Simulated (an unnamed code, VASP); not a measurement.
# ZnP2O6 (C2/c) in two plane-wave programs

One calculation is typed for both programs; each brings its own data sets. How far apart do they land? The cell is taken from a series of runs on this material, whose earlier steps may have relaxed, scaled, displaced or heated it; both programs get it as it stands.

Program: the unnamed code. Level of theory: plane waves, with VASP 6.6.1 beside it; PBEsol. Results are calculated unless marked as measured.

## Step 1: Starting point

Symmetry: C2/c, No. 15, monoclinic system. Conventional cell: a = 9.735 Å, b = 8.861 Å, c = 4.967 Å, α = 90.00°, β = 108.27°, γ = 90.00°. Nearest to Zn lie 6 O at 2.01 to 2.21 Å. P has 4 O at 1.48 to 1.60 Å nearest. O has 1 P at 1.48 Å and 1 Zn at 2.01 Å nearest. Nearest to O lie 1 P at 1.50 Å and 2 Zn at 2.05 to 2.21 Å. O has 2 P at 1.59 to 1.60 Å nearest. Farther neighbours and most contacts between anions are not listed.

## Step 2: unnamed code: relaxation of cell and atoms, PBEsol

The unnamed code runs on its default PAW (the set named soft_2) files.

The relaxed volume is the usual yardstick between codes: in a stiff, nearly cubic crystal its relative difference is about their pressure difference at one cell divided by the bulk modulus.

input.yaml reads:

```yaml
crystal:
  lattice:
    - [4.8672851, -4.4307078, 0.0]
    - [4.8672851, 4.4307078, 0.0]
    - [-1.5575954, 0.0, 4.7167119]
  atoms:
    - { symbol: Zn, position: [0.88303539, 0.11696461, 0.25] }
    - { symbol: Zn, position: [0.11696461, 0.88303539, 0.75] }
    - { symbol: P, position: [0.80299924, 0.62332571, 0.24081395] }
    - { symbol: P, position: [0.37667429, 0.19700076, 0.25918605] }
    - { symbol: P, position: [0.19700076, 0.37667429, 0.75918605] }
    - { symbol: P, position: [0.62332571, 0.80299924, 0.74081395] }
    - { symbol: O, position: [0.89238843, 0.40704119, 0.19091721] }
    - { symbol: O, position: [0.59295881, 0.10761157, 0.30908279] }
    - { symbol: O, position: [0.10761157, 0.59295881, 0.80908279] }
    - { symbol: O, position: [0.40704119, 0.89238843, 0.69091721] }
    - { symbol: O, position: [0.94803936, 0.80127231, 0.34120435] }
    - { symbol: O, position: [0.19872769, 0.05196064, 0.15879565] }
    - { symbol: O, position: [0.3451693, 0.35794294, 0.54074283] }
    - { symbol: O, position: [0.64205706, 0.6548307, 0.95925717] }
    - { symbol: O, position: [0.6548307, 0.64205706, 0.45925717] }
    - { symbol: O, position: [0.35794294, 0.3451693, 0.04074283] }
    - { symbol: O, position: [0.80127231, 0.94803936, 0.84120435] }
    - { symbol: O, position: [0.05196064, 0.19872769, 0.65879565] }
basis:
  ecutwfc: 420
  xc_grid: 2
hamiltonian:
  xc: pbesol
kpoints:
  mp_grid: { grid: [5, 5, 6] }
scf:
  occupations: { method: fixed }
  max_iter: 100
relax:
  f_tol: 0.005
  max_steps: 60
  cell: {}
output:
  forces: true
  stress: true
checkpoint:
  write: "../cell.run"
  compress: false
  write_wavefunctions: false
  write_every: 100000
```

Launch:

```console
dft run input.yaml --threads 4 --pin off --max-ram 7536MiB --backend cpu --events-out ev --progress --plain --runs-dir out
```

Numbers of over 12 decimals in the logs are rounded to 6 here.

Output:

```text
Engine: dft, aarch64-unknown-linux-gnu
Pseudopotentials: kind: paw
Pseudopotential: Zn, paw, valence charge 12, recommended cutoff 420 eV (normal), Zn.paw
Pseudopotential: P, paw, valence charge 5, recommended cutoff 420 eV (normal), P.paw
Pseudopotential: O, paw, valence charge 6, recommended cutoff 420 eV (normal), O.paw
Functional definition: PBEsol
  exchange = pbesol_x
  correlation = pbesol_c
Crystal: 18 atoms, lattice volume = 203.437 Å³
Basis set: ecut = 420 eV, 3959 PW (Γ), exchange–correlation on 90×90×72 points (8 copies of the dense FFT grid, shifted against one another)
Bands: 76, of which v1, the nominal top of the filled ones, is band 58 counted from 1 (57 counted from 0)
Symmetry: 4 space group operations
Space group: C2/c (ITA 15), of the structure as read, at distance tolerance 5.9e-5 Å
k-points: 48 of 150
Non-local potential: Zn, projectors of the file, l = 0: 2, l = 1: 2, l = 2: 3, l = 3: 1
Non-local potential: P, projectors of the file, l = 0: 2, l = 1: 2, l = 2: 2
Non-local potential: O, projectors of the file, l = 0: 2, l = 1: 2, l = 2: 1
PAW form: soft (Blöchl's): semilocal exchange-correlation on the pseudo side does not see the compensation charge
PAW frozen core: Zn, regenerated for the run's functional, and the local potential with it (the file was generated under x = pbe(κ = 0.804, μ = 0.219515), c = pbe(β = 0.066725))
PAW frozen core: P, regenerated for the run's functional, and the local potential with it (the file was generated under x = pbe(κ = 0.804, μ = 0.219515), c = pbe(β = 0.066725))
PAW frozen core: O, regenerated for the run's functional, and the local potential with it (the file was generated under x = pbe(κ = 0.804, μ = 0.219515), c = pbe(β = 0.066725))
PAW one-centre angular grid: Zn, 590 points (default); XC on 64 Gauss nodes
PAW one-centre angular grid: P, 110 points (default); XC on 64 Gauss nodes
PAW one-centre angular grid: O, 110 points (default); XC on 64 Gauss nodes
Initial density: superposition of atomic densities (neutral atoms: chi_scale 0, normalization atom), corrected by the library's trained network
Initial wavefunctions: pseudopotential atomic-orbital guess
Functional: x = pbesol(κ = 0.804, μ = 0.123457), c = pbesol(β = 0.046)
SCF iter   1: F=—  HF=-16258.995185 eV  |F-HF|=—  |Δ(HF+E_count)|=         —  Δρ=1.38e-2  dr2=3.06e-1  ethr=1.77e-3  ⟨swp⟩=6.1  Hψ=14559  notcnv=0  defer=764
preconditioner: auto → Resta (q_TF=auto, 2.484 Å⁻¹)  ε∞=4.0  [insulator: Δε(μ)=4.907 eV  Ē_g=16.080 eV  n_scr=46 (ndim 8)  ℏωp=28.0 eV  f_vac=0.103  ε∞_Penn≈4.0]
SCF iter   2: F=—  HF=-16258.911057 eV  |F-HF|=—  |Δ(HF+E_count)|=   8.41e-2  Δρ=2.41e-3  dr2=6.65e-3  ethr=2.63e-4  ⟨swp⟩=3.0  Hψ=6173  notcnv=0  defer=767
SCF iter   3: F=—  HF=-16258.911370 eV  |F-HF|=—  |Δ(HF+E_count)|=   3.13e-4  Δρ=1.10e-3  dr2=2.34e-3  ethr=5.73e-6  ⟨swp⟩=2.6  Hψ=5491  notcnv=0  defer=480
automatic band count: iteration 3 solves 70 bands in place of 76: the levels show a gap, and the empty bands left out lie too high to hold charge; the band table lists the bands solved (type scf.n_extra_bands for more)
SCF iter   4: F=—  HF=-16258.911753 eV  |F-HF|=—  |Δ(HF+E_count)|=   3.82e-4  Δρ=4.66e-4  dr2=3.79e-4  ethr=2.02e-6  ⟨swp⟩=3.1  Hψ=5770  notcnv=0  defer=479
SCF iter   5: F=—  HF=-16258.911806 eV  |F-HF|=—  |Δ(HF+E_count)|=   5.33e-5  Δρ=1.19e-4  dr2=3.39e-5  ethr=3.26e-7  ⟨swp⟩=2.0  Hψ=5592  notcnv=0  defer=475
SCF iter   6: F=—  HF=-16258.911857 eV  |F-HF|=—  |Δ(HF+E_count)|=   5.15e-5  Δρ=1.08e-4  dr2=1.55e-5  ethr=2.92e-8  ⟨swp⟩=2.7  Hψ=7028  notcnv=0  defer=469
SCF iter   7: F=—  HF=-16258.911856 eV  |F-HF|=—  |Δ(HF+E_count)|=   1.75e-6  Δρ=2.16e-5  dr2=8.14e-7  ethr=1.34e-8  ⟨swp⟩=2.1  Hψ=5066  notcnv=0  defer=468
SCF iter   8: F=—  HF=-16258.911857 eV  |F-HF|=—  |Δ(HF+E_count)|=   1.58e-6  Δρ=1.07e-5  dr2=2.19e-7  ethr=8.62e-11  ⟨swp⟩=6.3  Hψ=14723  notcnv=0
SCF iter   9: F=-16258.911857 eV  HF=-16258.911857 eV  |F-HF|=2.12e-9  |Δ(HF+E_count)|=   1.59e-7  Δρ=5.36e-6  dr2=4.56e-8  ethr=8.62e-11  ⟨swp⟩=5.1  Hψ=13291  notcnv=0
SCF 1 converged in 9 iterations: F = -16258.911857 eV  dr2 = 4.56e-8
  greatest PAW one-centre occupation: 0.993 electrons in one spin orbital (limit 2), on the Zn atom at site 1 (counted from 0), in its partial waves of l = 2
relax step   1: F+E_penalty+E_count = -16258.91185748 eV  Δ(F+E_penalty+E_count) = +0.000e0 eV  max|allowed force component| = 7.282e-1 eV/Å  Δτ_max = 0.0000 Å  P = +3.699 GPa  Ω = 203.437 Å³  (9 SCF iters, dr2 threshold 1.00e-7 eV, accepted)
[...]
relax step  10: F+E_penalty+E_count = -16258.97560011 eV  Δ(F+E_penalty+E_count) = +1.432e-3 eV  max|allowed force component| = 5.666e-3 eV/Å  Δτ_max = 0.0018 Å  P = -0.053 GPa  Ω = 205.887 Å³  energy of the carried Pulay correction = -1.464e-3 eV  (6 SCF iters, dr2 threshold 3.39e-8 eV, accepted)
[...]
relax step  11: F+E_penalty+E_count = -16258.97615677 eV  Δ(F+E_penalty+E_count) = -5.567e-4 eV  max|allowed force component| = 1.323e-3 eV/Å  Δτ_max = 0.0006 Å  P = +0.000 GPa  Ω = 205.781 Å³  energy of the carried Pulay correction = -9.301e-4 eV  (6 SCF iters, dr2 threshold 9.60e-9 eV, accepted)
[...]
relax step  12: F+E_penalty+E_count = -16258.97721605 eV  Δ(F+E_penalty+E_count) = -1.059e-3 eV  max|allowed force component| = 1.288e-3 eV/Å  Δτ_max = 0.0000 Å  P = +0.004 GPa  Ω = 205.781 Å³  stress off target by 9.58e-3 GPa  SCF on the basis re-selected at this cell (its energy is not comparable with the rows above)  (5 SCF iters)
basis re-selected at this cell: Δ(F+E_penalty+E_count) = -1.059e-3 eV, ΔP = +0.004 GPa vs the last step (what re-selecting the basis moved, of the pressure what is left beyond the Pulay correction that the steps carried, after the strain that the cell walked since its last selection, with what the two solves' SCF thresholds leave and, on support functions, any second-order correction that the steps lacked; it is no m [...]
SCF converged after 5 iterations
Free energy (F): -16258.977216 eV
Harris-Foulkes:  -16258.977216 eV  (|F-HF|=1.22e-10)
Internal energy: -16258.977216 eV  (E = F + TS)
E sigma→0 (E₀):  -16258.977216 eV
Fermi energy:    4.300845 eV
--- Per-component energies (eV) ---
  E_band       = -287.709483
  E_kinetic    = 2699.415748
  E_local      = -9583.917796  (includes V_loc(G=0)·N_el)
  E_nonlocal   = 1952.269677
  E_hartree    = 3703.021971
  E_xc         = -1393.499182
  E_vxc        = -1474.921026  (∫ρ·V_xc dr)
  E_paw        = -7649.083234  (= ΣΔE_a)
  E_vpaw       = -1286.628777  (= ΣTr[D̂ρ^β])
  E_aug_tail   = 0.029216  (compensation charges beyond the density's cutoff)
  E_ewald      = -5989.416165
  E_core_change = 2.202549  (= ΣΔE_core)
  E_smearing   = -0.000000  (= −TS)
  E_closure    = -0.000000  (closes the sum)
  Σ components = -16258.977216   (vs F -16258.977216, Δ=0.00e0)
--- Forces (eV/Å), atoms counted from 1 ---
  atom   1  Zn     0.00000000     0.00055789     0.00000000
  atom   2  Zn     0.00000000    -0.00055789     0.00000000
  atom   3  P     -0.00056234    -0.00085007     0.00043073
  atom   4  P      0.00056234    -0.00085007    -0.00043073
  atom   5  P      0.00056234     0.00085007    -0.00043073
  atom   6  P     -0.00056234     0.00085007     0.00043073
  atom   7  O     -0.00053604     0.00128818    -0.00073901
  atom   8  O      0.00053604     0.00128818     0.00073901
  atom   9  O      0.00053604    -0.00128818     0.00073901
  atom  10  O     -0.00053604    -0.00128818    -0.00073901
  atom  11  O      0.00016764     0.00037531    -0.00056304
  atom  12  O     -0.00016764     0.00037531     0.00056304
  atom  13  O     -0.00064943    -0.00081329     0.00060279
  atom  14  O      0.00064943    -0.00081329    -0.00060279
  atom  15  O      0.00064943     0.00081329    -0.00060279
  atom  16  O     -0.00064943     0.00081329     0.00060279
  atom  17  O      0.00016764    -0.00037531    -0.00056304
  atom  18  O     -0.00016764    -0.00037531     0.00056304
  max |Σ_I F_I| component: 4.34e-19 eV/Å
--- Stress (GPa, compression-positive) ---
        0.009125       0.000000       0.002118
        0.000000       0.003218       0.000000
        0.002118       0.000000      -0.000265
  P = ⅓ Tr σ = 0.0040 GPa (0.040 kbar)
--- Relaxed structure (10 steps of the walk, 10 accepted, 2 SCFs on fresh bases) ---
  F+E_penalty+E_count = -16258.97721605 eV   max|allowed force component| = 1.288e-3 eV/Å   (the final SCF, on the basis selected at the relaxed cell)
  cell:  # Å, volume = 205.7806 Å³
    - [4.888184, -4.444776, -0.00911749]
    - [4.888184, 4.444776, -0.00911749]
    - [-1.573119, 4.850469441224602e-18, 4.738556]
  atoms:
    - { symbol: Zn, position: [0.881731, 0.118269, 0.250000] }
    - { symbol: Zn, position: [0.118269, 0.881731, 0.750000] }
    - { symbol: P, position: [0.804328, 0.624172, 0.244248] }
    - { symbol: P, position: [0.375828, 0.195672, 0.255752] }
    - { symbol: P, position: [0.195672, 0.375828, 0.755752] }
    - { symbol: P, position: [0.624172, 0.804328, 0.744248] }
    - { symbol: O, position: [0.894097, 0.406697, 0.192544] }
    - { symbol: O, position: [0.593303, 0.105903, 0.307456] }
    - { symbol: O, position: [0.105903, 0.593303, 0.807456] }
    - { symbol: O, position: [0.406697, 0.894097, 0.692544] }
    - { symbol: O, position: [0.949751, 0.803459, 0.344506] }
    - { symbol: O, position: [0.196541, 0.050249, 0.155494] }
    - { symbol: O, position: [0.345349, 0.358409, 0.538623] }
    - { symbol: O, position: [0.641591, 0.654651, 0.961377] }
    - { symbol: O, position: [0.654651, 0.641591, 0.461377] }
    - { symbol: O, position: [0.358409, 0.345349, 0.038623] }
    - { symbol: O, position: [0.803459, 0.949751, 0.844506] }
    - { symbol: O, position: [0.050249, 0.196541, 0.655494] }
```

Run time: 2.2 min. Hardware: 4 threads of Arm Neoverse V1, shared host; peak memory 1 GiB.

(Continued in part 2 of 2.)

[Lines on the potential files, build, host, timing and source positions are cut from VASP's logs without a mark.]

[Logs are printed without paths, hosts, clocks, repeated set-up lines and the standing remarks that a program may print on its own settings, such as how far it seeks lower states.]

[Hosts, paths, dates, database ids (printed as entryN), source tags and the programs' standing remarks are cut or masked in the printed files.]

[VASP runs that did not converge can be left out without a line of their own.]
